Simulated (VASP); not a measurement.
# ZnAg (Pm-3m) in VASP: further runs

The runs below take ZnAg through single point, relaxation of cell and atoms, with r2SCAN.

All numbers are computed with VASP 6.6.1; they aren't measurements. Logs are shortened: lines on timing, memory, paths and dates and some standing lists are left out, and cuts for length are marked.

### 1 The cell of the first run

The structure is cubic, space group Pm-3m (No. 221). The conventional cell has a = 3.140 Å, b = 3.140 Å, c = 3.140 Å, α = 90.00°, β = 90.00°, γ = 90.00°. Within 3.6 Å of Zn (site symmetry m-3m) lie 8 Ag at 2.72 Å and 6 Zn at 3.14 Å. Within 3.6 Å of Ag (site symmetry m-3m) lie 8 Zn at 2.72 Å and 6 Ag at 3.14 Å.

### 2 Single point, r2SCAN

File POSCAR:

```
ZnAg
1.0
    3.1395001030      0.0000000000      0.0000000000
    0.0000000000      3.1395001030      0.0000000000
    0.0000000000      0.0000000000      3.1395001030
Zn Ag
1 1
Direct
    0.5000000000      0.5000000000      0.5000000000
    0.0000000000      0.0000000000      0.0000000000
```

File INCAR.step1:

```
SYSTEM = ZnAg
ALGO = Normal
EDIFF = 1E-5
ENCUT = 550
GGA = PE
GGA_COMPAT = .False.
ISMEAR = -1
LASPH = .True.
LCHARG = .False.
LREAL = .False.
LWAVE = .True.
NBANDS = 18
NELM = 120
PREC = Accurate
SIGMA = 0.05
```

File INCAR.step2:

```
SYSTEM = ZnAg
ALGO = Normal
EDIFF = 1E-6
ENCUT = 550
GGA_COMPAT = .False.
ISIF = 2
ISMEAR = -1
ISTART = 1
LASPH = .True.
LCHARG = .False.
LMIXTAU = .True.
LREAL = .False.
LWAVE = .False.
METAGGA = R2SCAN
NBANDS = 18
NELM = 120
PREC = Accurate
SIGMA = 0.05
```

File KPOINTS:

```
k-points
0
Gamma
  7 7 7
  0 0 0
```

Potentials or basis: VASP PAW PBE potentials, release 64 (Zn, Ag).

Run with:

```bash
> cat potpaw_PBE.64/Zn/POTCAR potpaw_PBE.64/Ag/POTCAR > POTCAR
> cp INCAR.step1 INCAR
> mpirun -np 1 vasp_std > vasp.out
> cp INCAR.step2 INCAR
> mpirun -np 1 vasp_std > vasp.out
```

OUTCAR:

```text
SYSTEM = ZnAg
   EDIFF = 1E-6
   ENCUT = 550
   ISIF = 2
   ISMEAR = -1
   ISTART = 1
   LASPH = .True.
   LREAL = .False.
   METAGGA = R2SCAN
   NELM = 120
   PREC = Accurate

 ion  position               nearest neighbor table
   1  0.500  0.500  0.500-   2 2.72   2 2.72   2 2.72   2 2.72   2 2.72   2 2.72   2 2.72   2 2.72

   2  0.000  0.000  0.000-   1 2.72   1 2.72   1 2.72   1 2.72   1 2.72   1 2.72   1 2.72   1 2.72

  LATTYP: Found a simple cubic cell.
 ALAT       =     3.1395001030

  Lattice vectors:

 A1 = (   3.1395001030,   0.0000000000,   0.0000000000)
 A2 = (   0.0000000000,   3.1395001030,   0.0000000000)
 A3 = (   0.0000000000,   0.0000000000,   3.1395001030)

Analysis of symmetry for initial positions (statically):
=====================================================================
 Subroutine PRICEL returns:
 Original cell was already a primitive cell.

 Routine SETGRP: Setting up the symmetry group for a
 simple cubic supercell.

 Subroutine GETGRP returns: Found 48 space group operations
 (whereof 48 operations were pure point group operations)
 out of a pool of 48 trial point group operations.

The static configuration has the point symmetry O_h .

Analysis of symmetry for dynamics (positions and initial velocities):
=====================================================================
 Subroutine PRICEL returns:
 Original cell was already a primitive cell.

 Routine SETGRP: Setting up the symmetry group for a
 simple cubic supercell.

 Subroutine GETGRP returns: Found 48 space group operations
 (whereof 48 operations were pure point group operations)
 out of a pool of 48 trial point group operations.

The dynamic configuration has the point symmetry O_h .

 Subroutine INISYM returns: Found 48 space group operations
 (whereof 48 operations are pure point group operations),
 and found     1 'primitive' translations

----------------------------------------------------------------------------------------

                                     Primitive cell

  volume of cell :      30.9444

  direct lattice vectors                    reciprocal lattice vectors
     3.139500103  0.000000000  0.000000000     0.318522047  0.000000000  0.000000000
     0.000000000  3.139500103  0.000000000     0.000000000  0.318522047  0.000000000
     0.000000000  0.000000000  3.139500103     0.000000000  0.000000000  0.318522047

  length of vectors
     3.139500103  3.139500103  3.139500103     0.318522047  0.318522047  0.318522047

  position of ions in fractional coordinates (direct lattice)
     0.500000000  0.500000000  0.500000000
     0.000000000  0.000000000  0.000000000

  ion indices of the primitive-cell ions
   primitive index   ion index
                 1           1
                 2           2

----------------------------------------------------------------------------------------

 KPOINTS: k-points

Automatic generation of k-mesh.
 Grid dimensions read from file:
 generate k-points for:    7    7    7

 Generating k-lattice:

  Cartesian coordinates                     Fractional coordinates (reciprocal lattice)
     0.045503150  0.000000000  0.000000000     0.142857143  0.000000000  0.000000000
     0.000000000  0.045503150  0.000000000     0.000000000  0.142857143  0.000000000
     0.000000000  0.000000000  0.045503150     0.000000000  0.000000000  0.142857143

  Length of vectors
     0.045503150  0.045503150  0.045503150

  Shift w.r.t. Gamma in fractional coordinates (k-lattice)
     0.000000000  0.000000000  0.000000000

 Subroutine IBZKPT returns following result:
 ===========================================

 Found     20 irreducible k-points:

 Following reciprocal coordinates:
            Coordinates               Weight
  0.000000  0.000000  0.000000      1.000000
  0.142857  0.000000  0.000000      6.000000
  0.285714  0.000000  0.000000      6.000000
  0.428571  0.000000  0.000000      6.000000
  0.142857  0.142857  0.000000     12.000000
  0.285714  0.142857  0.000000     24.000000
[... 12 lines left out ...]
  0.428571  0.428571  0.285714     24.000000
  0.428571  0.428571  0.428571      8.000000
   k-points           NKPTS =     20   k-points in BZ     NKDIM =     20   number of bands    NBANDS=     18
   number of dos      NEDOS =    301   number of ions     NIONS =      2
   total plane-waves  NPLWV =  13824
   dimension x,y,z NGX =    24 NGY =   24 NGZ =   24
   dimension x,y,z NGXF=    48 NGYF=   48 NGZF=   48
   ions per type =               1   1
   NGX,Y,Z   is equivalent  to a cutoff of  12.71, 12.71, 12.71 a.u.
   NGXF,Y,Z  is equivalent  to a cutoff of  25.42, 25.42, 25.42 a.u.
 SYSTEM =  ZnAg
   PREC   = accura    normal or accurate (medium, high low for compatibility)
   ISTART =      1    job   : 0-new  1-cont  2-samecut
   ICHARG =      0    charge: 1-file 2-atom 10-const
   ISPIN  =      1    spin polarized calculation?
   LNONCOLLINEAR =      F non collinear calculations
   LSORBIT =      F    spin-orbit coupling
   LASPH  =      T    aspherical Exc in radial PAW
   ENCUT  =  550.0 eV  40.42 Ry    6.36 a.u.   6.00  6.00  6.00*2*pi/ulx,y,z
   NELM   =    120;   NELMIN=  2; NELMDL=  0     # of ELM steps
   EDIFF  = 0.1E-05   stopping-criterion for ELM
   LREAL  =      F    real-space projection
   EDIFFG = 0.1E-04   stopping-criterion for IOM
   NSW    =      0    number of steps for IOM
   IBRION =     -1    ionic relax: 0-MD 1-quasi-New 2-CG
   NFREE  =      0    steps in history (QN), initial steepest desc. (CG)
   ISIF   =      2    stress and relaxation
   ISYM   =      2    0-nonsym 1-usesym 2-fastsym
   POTIM  = 0.5000    time-step for ionic-motion
   TEBEG  =    0.0;   TEEND  =   0.0 temperature during run
   PSTRESS=    0.0 pullay stress
   NELECT =      23.0000    total number of electrons
   NUPDOWN=      -1.0000    fix difference up-down
   EMIN   =  10.00;   EMAX   =-10.00  energy-range for DOS
   EFERMI =   0.00;   METHOD = LEGACY
   ISMEAR =    -1;   SIGMA  =   0.05  broadening in eV -4-tet -1-fermi 0-gaus
   EFERMI_NEDOS =   21; number of points for ismear=-14 and -15
   IALGO  =     38    algorithm
   IMIX   =      4    mixing-type and parameters
     AMIX     =   0.40;   BMIX     =  1.00
     AMIX_MAG =   1.60;   BMIX_MAG =  1.00
  volume/ion in A,a.u.               =      15.47       104.41
  Fermi-wavevector in a.u.,A,eV,Ry     =   1.482940  2.802350 29.920726  2.199111
  Thomas-Fermi vector in A             =   2.596664
   LORBIT       =      0    0 simple, 1 ext, 2 COOP (PROOUT), +10 PAW based schemes
   METAGGA = R2SCAN    functional components
   LHFCALC =     F    Hartree Fock is set to
   AEXX    =    0.0000 exact exchange contribution
   IVDW    =     0    specifies the selected vdW correction
   LEPSILON=     F    determine dielectric tensor
   LRPA    =     F    only Hartree local field effects (RPA)
 non-spin polarized calculation
  energy-cutoff  :      550.00
  volume of cell :       30.94
 maximum number of plane-waves:       925
   NGX = 13   NGY = 13   NGZ = 13

 number of electron      22.9999997 magnetization

 Free energy of the ion-electron system (eV)
  ---------------------------------------------------
  ext. energy  EPLUGINS =         0.00000000
  ---------------------------------------------------
  free energy    TOTEN  =       -30.34041894 eV

  energy without entropy =      -30.33444557  energy(sigma->0) =      -30.33743225

 E-fermi :   6.5964     XC(G=0): -13.1759

 val. band max:        6.5809480385   @ k =   0.4286   0.2857   0.2857
 cond. band min:       6.9688155702   @ k =   0.2857   0.1429   0.0000
 fundamental gap:      0.3878675317
 Fermi energy:         6.5963504370

 k-point     1 :       0.0000    0.0000    0.0000
  band No.  band energies     occupation
      1      -3.5019      2.00000
      2      -1.9190      2.00000
      3      -1.9190      2.00000
      4      -1.2700      2.00000
      5      -1.2700      2.00000
      6      -1.2700      2.00000
[... 10 lines left out ...]
     17      17.8622      0.00000
     18      26.6632      0.00000

 k-point     2 :       0.1429    0.0000    0.0000
  band No.  band energies     occupation
      1      -3.1502      2.00000
      2      -1.8527      2.00000
      3      -1.8254      2.00000
      4      -1.2757      2.00000
      5      -1.2757      2.00000
      6      -1.2438      2.00000
[... 10 lines left out ...]
     17      20.6563      0.00000
     18      25.3275      0.00000

 k-point     3 :       0.2857    0.0000    0.0000
  band No.  band energies     occupation
      1      -2.1977      2.00000
      2      -1.6909      2.00000
      3      -1.5727      2.00000
      4      -1.2852      2.00000
      5      -1.2852      2.00000
      6      -1.1831      2.00000
[... 10 lines left out ...]
     17      22.7526      0.00000
     18      22.7526      0.00000

 k-point     4 :       0.4286    0.0000    0.0000
  band No.  band energies     occupation
      1      -1.6006      2.00000
      2      -1.5444      2.00000
      3      -1.2891      2.00000
      4      -1.2891      2.00000
      5      -1.1326      2.00000
      6      -0.7076      2.00000
[... 10 lines left out ...]
     17      19.5994      0.00000
     18      19.5994      0.00000

 k-point     5 :       0.1429    0.1429    0.0000
  band No.  band energies     occupation
      1      -2.8209      2.00000
      2      -1.7890      2.00000
      3      -1.7448      2.00000
      4      -1.3228      2.00000
      5      -1.2748      2.00000
      6      -1.2025      2.00000
[... 10 lines left out ...]
     17      21.0567      0.00000
     18      22.5820      0.00000

 k-point     6 :       0.2857    0.1429    0.0000
  band No.  band energies     occupation
      1      -2.0216      2.00000
      2      -1.6554      2.00000
      3      -1.5285      2.00000
      4      -1.3555      2.00000
      5      -1.1887      2.00000
      6      -1.1654      2.00000
[... 10 lines left out ...]
     17      21.2557      0.00000
     18      22.9543      0.00000

 k-point     7 :       0.4286    0.1429    0.0000
  band No.  band energies     occupation
      1      -1.6393      2.00000
      2      -1.5138      2.00000
      3      -1.4265      2.00000
      4      -1.3488      2.00000
      5      -1.2183      2.00000
      6      -0.3269      2.00000
[... 10 lines left out ...]
     17      19.9248      0.00000
     18      21.5988      0.00000

 k-point     8 :       0.2857    0.2857    0.0000
  band No.  band energies     occupation
      1      -1.8542      2.00000
      2      -1.6630      2.00000
      3      -1.4497      2.00000
      4      -1.3360      2.00000
      5      -1.2711      2.00000
      6      -0.6300      2.00000
[... 10 lines left out ...]
     17      22.4039      0.00000
     18      22.7094      0.00000
[... 145 lines left out ...]
     17      20.4808      0.00000
     18      22.8815      0.00000

 k-point    16 :       0.4286    0.4286    0.1429
  band No.  band energies     occupation
      1      -1.8223      2.00000
      2      -1.7662      2.00000
      3      -1.5636      2.00000
      4      -1.5360      2.00000
      5      -1.0127      2.00000
      6      -0.1531      2.00000
[... 10 lines left out ...]
     17      18.6454      0.00000
     18      21.4646      0.00000

 k-point    17 :       0.2857    0.2857    0.2857
  band No.  band energies     occupation
      1      -1.5753      2.00000
      2      -1.4907      2.00000
      3      -1.4907      2.00000
      4      -1.3298      2.00000
      5      -1.3298      2.00000
      6      -0.6079      2.00000
[... 10 lines left out ...]
     17      16.8987      0.00000
     18      23.3455      0.00000

 k-point    18 :       0.4286    0.2857    0.2857
  band No.  band energies     occupation
      1      -1.6757      2.00000
      2      -1.5526      2.00000
      3      -1.5067      2.00000
      4      -1.3334      2.00000
      5      -1.2024      2.00000
      6      -0.1645      2.00000
[... 10 lines left out ...]
     17      17.9045      0.00000
     18      21.0525      0.00000

 k-point    19 :       0.4286    0.4286    0.2857
  band No.  band energies     occupation
      1      -1.6864      2.00000
      2      -1.5651      2.00000
      3      -1.5614      2.00000
      4      -1.3641      2.00000
      5      -1.0208      2.00000
      6      -0.1518      2.00000
[... 10 lines left out ...]
     17      15.5671      0.00000
     18      18.3237      0.00000

 k-point    20 :       0.4286    0.4286    0.4286
  band No.  band energies     occupation
      1      -1.6081      2.00000
      2      -1.5519      2.00000
      3      -1.5519      2.00000
      4      -1.0371      2.00000
      5      -1.0371      2.00000
      6      -0.1786      2.00000
[... 10 lines left out ...]
     17      12.8243      0.00000
     18      15.4277      0.00000

------------------------ aborting loop because EDIFF is reached ----------------------------------------

  FORCE on cell =-STRESS in cart. coord.  units (eV):
  Direction    XX          YY          ZZ          XY          YZ          ZX
  --------------------------------------------------------------------------------------
  -------------------------------------------------------------------------------------
  Total        0.0345151      0.0345151      0.0345151      0.0000000      0.0000000     -0.0000000
  in kB        1.7870545      1.7870545      1.7870545      0.0000000      0.0000000     -0.0000000
  external PRESSURE =       1.7870545 kB  Pullay stress =       0.0000000 kB

 VOLUME and BASIS-vectors are now :
 -----------------------------------------------------------------------------
  energy-cutoff  :      550.00
  volume of cell :       30.94
      direct lattice vectors                 reciprocal lattice vectors
     3.139500103  0.000000000  0.000000000     0.318522047  0.000000000  0.000000000
     0.000000000  3.139500103  0.000000000     0.000000000  0.318522047  0.000000000
     0.000000000  0.000000000  3.139500103     0.000000000  0.000000000  0.318522047

 POSITION                                       TOTAL-FORCE (eV/Angst)
 -----------------------------------------------------------------------------------
      1.56975      1.56975      1.56975         0.000000      0.000000      0.000000
      0.00000      0.00000      0.00000         0.000000      0.000000      0.000000
 -----------------------------------------------------------------------------------
    total drift:                                0.000000      0.000000     -0.000000

  FREE ENERGIE OF THE ION-ELECTRON SYSTEM (eV)
  ---------------------------------------------------
  free  energy   TOTEN  =       -30.3404189381 eV

  energy  without entropy=      -30.3344455659  energy(sigma->0) =      -30.33743225
```

It took 17 s on 1 thread of Intel Xeon 6975P-C (Granite Rapids), shared host; peak memory 0.14 GiB.

Results:

- Free energy: -30.3404 eV
- Pressure: 0.2 GPa
- Band gap on the k mesh: zero (an odd number of electrons rules out a gap without spin polarisation)

Caveat: the PAW data sets were made with another functional, which shifts forces and pressure a little.

### 3 Relaxation of cell and atoms, r2SCAN

This run uses another cell than the first one, of 15.72 Å³/atom.

File POSCAR:

```
ZnAg
1.0
    3.1560000000      0.0000000000      0.0000000000
    0.0000000000      3.1560000000      0.0000000000
    0.0000000000      0.0000000000      3.1560000000
Zn Ag
1 1
Direct
    0.5000000000      0.5000000000      0.5000000000
    0.0000000000      0.0000000000      0.0000000000
```

File INCAR.step1:

```
SYSTEM = ZnAg
PREC = Accurate ; ENCUT = 550
ISMEAR = -1 ; SIGMA = 0.05
LREAL = .FALSE. ; LASPH = .TRUE.
NELM = 120 ; GGA = PE
ALGO = Normal ; EDIFF = 1E-5
LWAVE = .TRUE. ; LCHARG = .FALSE.
GGA_COMPAT = .FALSE. ; IBRION = 2
ISIF = 3 ; EDIFFG = -0.005
NELMIN = 4 ; NSW = 100
```

File INCAR.step2:

```
SYSTEM = ZnAg
PREC = Accurate ; ENCUT = 550
EDIFF = 1E-7 ; ISMEAR = -1
SIGMA = 0.05 ; LREAL = .FALSE.
LASPH = .TRUE. ; NELM = 120
ALGO = Normal ; ISIF = 3
LWAVE = .FALSE. ; LCHARG = .FALSE.
METAGGA = R2SCAN ; LMIXTAU = .TRUE.
IBRION = 2 ; NSW = 80
EDIFFG = -0.01 ; ISTART = 1
GGA_COMPAT = .FALSE. ; NELMIN = 4
```

File KPOINTS:

```
regular mesh
0
G
  7 7 7
  0 0 0
```

Potentials or basis: VASP PAW PBE potentials, release 64 (Zn, Ag).

Run with:

```bash
> cat potpaw_PBE.64/Zn/POTCAR potpaw_PBE.64/Ag/POTCAR > POTCAR
> cp INCAR.step1 INCAR
> mpirun -np 1 vasp_std > vasp.out
> cp INCAR.step2 INCAR
> mpirun -np 1 vasp_std > vasp.out
```

Wall time 55 s (1 thread of Intel Xeon 6975P-C (Granite Rapids), shared host); peak memory 0.15 GiB.

Results (log left out):

| Property | Result |
| --- | --- |
| Free energy | -30.3407 eV |
| Relaxed volume | 15.50 Å³/atom |
| Relaxed cell | a = 3.141 Å, b = 3.141 Å, c = 3.141 Å, α = 90.00°, β = 90.00°, γ = 90.00° |
| Space group after relaxing (to 0.1 Å) | Pm-3m (No. 221) |
| Energy gained by relaxing | 1.2 meV/atom |
| Ionic steps | 4 |
| Pressure after relaxing | 0.0 GPa |
| Band gap on the k mesh | zero (an odd number of electrons rules out a gap without spin polarisation) |

Step by step:
| step | energy change (eV) | largest force (eV/Å) | pressure (GPa) | volume (Å³) |
| --- | --- | --- | --- | --- |
| 1 | 0.0000 | 0.0000 | -1.50 | 31.43 |
| 2 | -0.0019 | 0.0000 | 0.83 | 30.77 |
| 3 | -0.0024 | 0.0000 | 0.12 | 30.96 |
| 4 | -0.0024 | 0.0000 | 0.00 | 30.99 |

Final structure:
```yaml
crystal:
  lattice:
    - [3.14119, 0.00000, 0.00000]
    - [0.00000, 3.14119, 0.00000]
    - [0.00000, 0.00000, 3.14119]
  atoms:
    - { symbol: Zn, position: [0.50000, 0.50000, 0.50000] }
    - { symbol: Ag, position: [0.00000, 0.00000, 0.00000] }
```

Levels at points of the mesh, in eV from the Fermi level:
| k point | band 8 | band 9 | band 10 | band 11 | band 12 | band 13 | band 14 | band 15 |
| --- | --- | --- | --- | --- | --- | --- | --- | --- |
| (0.00, 0.00, 0.00) | -5.97 | -4.77 | -4.77 | -4.77 | 5.56 | 5.56 | 5.56 | 11.06 |

Caveat: the PAW data sets were made with another functional, which shifts forces and pressure a little.
